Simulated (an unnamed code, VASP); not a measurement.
# MoSeS: VASP beside the unnamed code

Wanted: the spread between two codes on one cell, functional and k mesh. The cell is taken from a series of runs on this material, whose earlier steps may have relaxed, scaled, displaced or heated it; both programs get it as it stands.

Method: plane waves, with VASP 6.6.1 beside it; HSE06, in the unnamed code.

### Step 1. The structure

The structure is trigonal, space group P-3m1 (No. 164). Conventional cell: a = 3.253 Å, b = 3.253 Å, c = 13.617 Å, α = 90.00°, β = 90.00°, γ = 120.00°. Mo has 3 S at 2.41 Å and 3 Se at 2.53 Å nearest. Nearest to Se lie 3 Mo at 2.53 Å. Nearest to S lie 3 Mo at 2.41 Å. Farther neighbours and most contacts between anions are not listed.

As a file:

```xyz
6
Lattice="3.2525 0.0000 0.0000 -1.6263 2.8168 0.0000 0.0000 0.0000 13.6173" Properties=species:S:1:pos:R:3 pbc="T T T"
Mo    0.0000    0.0000    3.5289
Mo    0.0000    0.0000   10.0884
Se    1.6263    0.9389   11.7774
Se    0.0000    1.8778    1.8399
S     0.0000    1.8778    5.0464
S     1.6263    0.9389    8.5709
```

### Step 2. VASP: single point, HSE06

With cell and atoms fixed, the geometry can't cause a difference; cores, projectors, grids and the points listed under the comparison can.

Lines of VASP's logs that name or quote its potential files are left out.

The run reads the wave functions of an earlier VASP run, which isn't shown here.

The input, INCAR:

```
SYSTEM = MoSeS
PREC = Accurate
ENCUT = 400
EDIFF = 1E-06
NELM = 100
ISMEAR = 0
SIGMA = 0.01
LREAL = .FALSE.
ALGO = Normal
LHFCALC = .TRUE.
AEXX = 0.25
GGA = PE
HFSCREEN = 0.208
LASPH = .TRUE.
NBANDS = 32
PRECFOCK = Fast
LORBIT = 11
LWAVE = .FALSE.
LCHARG = .FALSE.
KPAR = 8
NCORE = 2
ISIF = 2
```

The input, POSCAR:

```
MoSeS
1.0
    3.2525112014      0.0000000000      0.0000000000
   -1.6262556007      2.8167573265      0.0000000000
    0.0000000000      0.0000000000     13.6172703700
Mo Se S
2 2 2
Direct
    0.0000000000      0.0000000000      0.2591477500
    0.0000000000      0.0000000000      0.7408522500
    0.6666666700      0.3333333300      0.8648875500
    0.3333333300      0.6666666700      0.1351124500
    0.3333333300      0.6666666700      0.3705878000
    0.6666666700      0.3333333300      0.6294122000
```

The input, KPOINTS:

```
Automatic mesh
0
Gamma
6 6 2
0 0 0
```

Potentials, in the order of the species: Mo_sv, Se and S (PBE family, release 64).

The run is started by

```bash
$ mpirun -np 16 vasp_std
```

Numbers of over 12 decimals in the logs are rounded to 6 here.

Output:

```text
[banner, memory and clock lines left out]
running   16 mpi-ranks, on    1 nodes
 distrk:  each k-point on    2 cores,    8 groups
 distr:  one band on    2 cores,    1 groups

 POSCAR found type information on POSCAR MoSeS
 POSCAR found :  3 types and       6 ions
 LDA part: xc-table for (Slater+PW92), standard interpolation
 found WAVECAR, reading the header
 POSCAR, INCAR and KPOINTS ok, starting setup
 FFT: planning ... GRIDC
 FFT: planning ... GRID_SOFT
 FFT: planning ... GRID
 reading WAVECAR
 the WAVECAR file was read successfully
 initial charge from wavefunction
 entering main loop
       N       E                     dE             d eps       ncg     rms          rms(c)
DAV:   1    -0.501410102376E+02   -0.50141E+02   -0.14589E+00   928   0.729E+00    0.383E+00
DAV:   2    -0.500910630924E+02    0.49947E-01   -0.19477E-01   896   0.341E+00    0.214E+00
DAV:   3    -0.500990515580E+02   -0.79885E-02   -0.32654E-02  1024   0.935E-01    0.106E+00
DAV:   4    -0.500946315512E+02    0.44200E-02   -0.10070E-02   960   0.642E-01    0.540E-01
DAV:   5    -0.500951942010E+02   -0.56265E-03   -0.30980E-03  1064   0.243E-01    0.289E-01
DAV:   6    -0.500949731293E+02    0.22107E-03   -0.75790E-04   984   0.192E-01    0.172E-01
DAV:   7    -0.500950049935E+02   -0.31864E-04   -0.96014E-05  1088   0.515E-02    0.868E-02
DAV:   8    -0.500949919026E+02    0.13091E-04   -0.46659E-05  1000   0.469E-02    0.418E-02
DAV:   9    -0.500949948426E+02   -0.29400E-05   -0.66246E-06   928   0.130E-02    0.232E-02
DAV:  10    -0.500949949634E+02   -0.12089E-06   -0.23215E-06   768   0.100E-02
   1 F= -.50094995E+02 E0= -.50094995E+02  d E =0.000000E+00
```

Hardware: 16 MPI ranks of Intel Xeon Platinum 8488C (Sapphire Rapids), shared host.

OUTCAR, selected parts (step 2):

```text
ion  position               nearest neighbor table
   1  0.000  0.000  0.259-   5 2.41   5 2.41   5 2.41   4 2.53   4 2.53   4 2.53
   2  0.000  0.000  0.741-   6 2.41   6 2.41   6 2.41   3 2.53   3 2.53   3 2.53
   3  0.667  0.333  0.865-   2 2.53   2 2.53   2 2.53
   4  0.333  0.667  0.135-   1 2.53   1 2.53   1 2.53
   5  0.333  0.667  0.371-   1 2.41   1 2.41   1 2.41
   6  0.667  0.333  0.629-   2 2.41   2 2.41   2 2.41

  LATTYP: Found a hexagonal cell.
 ALAT       =     3.2525112014
 C/A-ratio  =     4.1866943807

 Subroutine GETGRP returns: Found 12 space group operations
 (whereof 12 operations were pure point group operations)

The static configuration has the point symmetry D_3d.

 Found     14 irreducible k-points:

   k-points           NKPTS =     14   k-points in BZ     NKDIM =     72   number of bands    NBANDS=     32

   dimension x,y,z NGX =    24 NGY =   24 NGZ =   90
   dimension x,y,z NGXF=    48 NGYF=   48 NGZF=  180

   ENCUT  =  400.0 eV  29.40 Ry    5.42 a.u.   5.30  5.30 22.21*2*pi/ulx,y,z

   NELECT =      52.0000    total number of electrons

 k-points in reciprocal lattice and weights: Automatic mesh
   0.00000000  0.00000000  0.00000000       0.014
   0.16666667  0.00000000  0.00000000       0.083
   0.33333333  0.00000000  0.00000000       0.083
   0.50000000  0.00000000  0.00000000       0.042
   0.16666667  0.16666667  0.00000000       0.083
   0.33333333  0.16666667  0.00000000       0.167
   0.33333333  0.33333333  0.00000000       0.028
   0.00000000  0.00000000  0.50000000       0.014
   0.16666667  0.00000000  0.50000000       0.083
[...]
0.33333333  0.16666667  0.50000000       0.167
   0.33333333  0.33333333  0.50000000       0.028

  exchange ACFDT corr.  =         0.00000000  see jH, gK, PRB 81, 115126

 average (electrostatic) potential at core
       1 -71.0533       2 -71.0533       3 -49.1263       4 -49.1263       5 -82.3654
       6 -82.3654

 E-fermi :   5.6608

 k-point     1 :       0.0000    0.0000    0.0000
  band No.  band energies     occupation
    ...
     22       3.5653      2.00000
     23       3.5653      2.00000
     24       3.6397      2.00000
     25       4.6066      2.00000
     26       5.4343      2.00000
     27       8.4552      0.00000
     28       8.4552      0.00000
     29       8.5193      0.00000
     30       8.5193      0.00000
     31       8.8024      0.00000
    ...

 k-point     2 :       0.1667    0.0000    0.0000
  band No.  band energies     occupation
    ...
     22       3.1371      2.00000
     23       3.3701      2.00000
     24       4.0445      2.00000
     25       4.4648      2.00000
     26       4.8686      2.00000
     27       7.5863      0.00000
     28       8.0500      0.00000
     29       8.1381      0.00000
     30       8.2471      0.00000
     31       8.3349      0.00000
    ...

 k-point     3 :       0.3333    0.0000    0.0000
  band No.  band energies     occupation
    ...
     22       3.3788      2.00000
     23       3.5609      2.00000
     24       3.6060      2.00000
     25       3.8203      2.00000
     26       4.0286      2.00000
     27       7.4195      0.00000
     28       7.6666      0.00000
     29       7.7347      0.00000
     30       8.0187      0.00000
     31       8.7667      0.00000
    ...

  Total       -2.9325186     -2.9325186     -1.9313148      0.0000000      0.0000000      0.0000000
  in kB      -37.6611050    -37.6611050    -24.8030659      0.0000000      0.0000000      0.0000000
  external PRESSURE =     -33.3750920 kB  Pullay stress =       0.0000000 kB

  energy-cutoff  :      400.00
  volume of cell :      124.76
      direct lattice vectors                 reciprocal lattice vectors
     3.252511201  0.000000000  0.000000000     0.307454744  0.177509079  0.000000000
    -1.626255601  2.816757326  0.000000000     0.000000000  0.355018159  0.000000000
     0.000000000  0.000000000 13.617270370     0.000000000  0.000000000  0.073436157

 POSITION                                       TOTAL-FORCE (eV/Angst)
 -----------------------------------------------------------------------------------
      0.00000      0.00000      3.52888         0.000000     -0.000000     -0.036936
      0.00000      0.00000     10.08839        -0.000000     -0.000000      0.036936
      1.62626      0.93892     11.77741         0.000000     -0.000000     -0.374345
     -0.00000      1.87784      1.83986        -0.000000      0.000000      0.374345
     -0.00000      1.87784      5.04639         0.000000     -0.000000     -0.324973
      1.62626      0.93892      8.57088        -0.000000      0.000000      0.324973
 -----------------------------------------------------------------------------------
    total drift:                               -0.000022     -0.000007     -0.000122

  FREE ENERGIE OF THE ION-ELECTRON SYSTEM (eV)
  ---------------------------------------------------
  free  energy   TOTEN  =       -50.0949949634 eV

  energy  without entropy=      -50.0949949634  energy(sigma->0) =      -50.09499496

 total charge
# of ion       s       p       d       tot
------------------------------------------
    1        2.281   6.210   3.876  12.367
    2        2.281   6.210   3.876  12.367
    3        1.493   2.370   0.066   3.928
    4        1.493   2.370   0.066   3.928
    5        1.355   2.343   0.000   3.698
    6        1.355   2.343   0.000   3.698
--------------------------------------------------
tot         10.258  21.845   7.884  39.987

[... 3 further parts left out ...]
```

This run has no spin polarisation, so a moment on Mo, if there is one, isn't seen.

(Continued in part 2 of 2.)

[Lines on the potential files, build, host, timing and source positions are cut from VASP's logs without a mark.]

[Logs are printed without paths, hosts, clocks, repeated set-up lines and the standing remarks that a program may print on its own settings, such as how far it seeks lower states.]

[Hosts, paths, dates, database ids (printed as entryN), source tags and the programs' standing remarks are cut or masked in the printed files.]

[VASP runs that did not converge can be left out without a line of their own.]
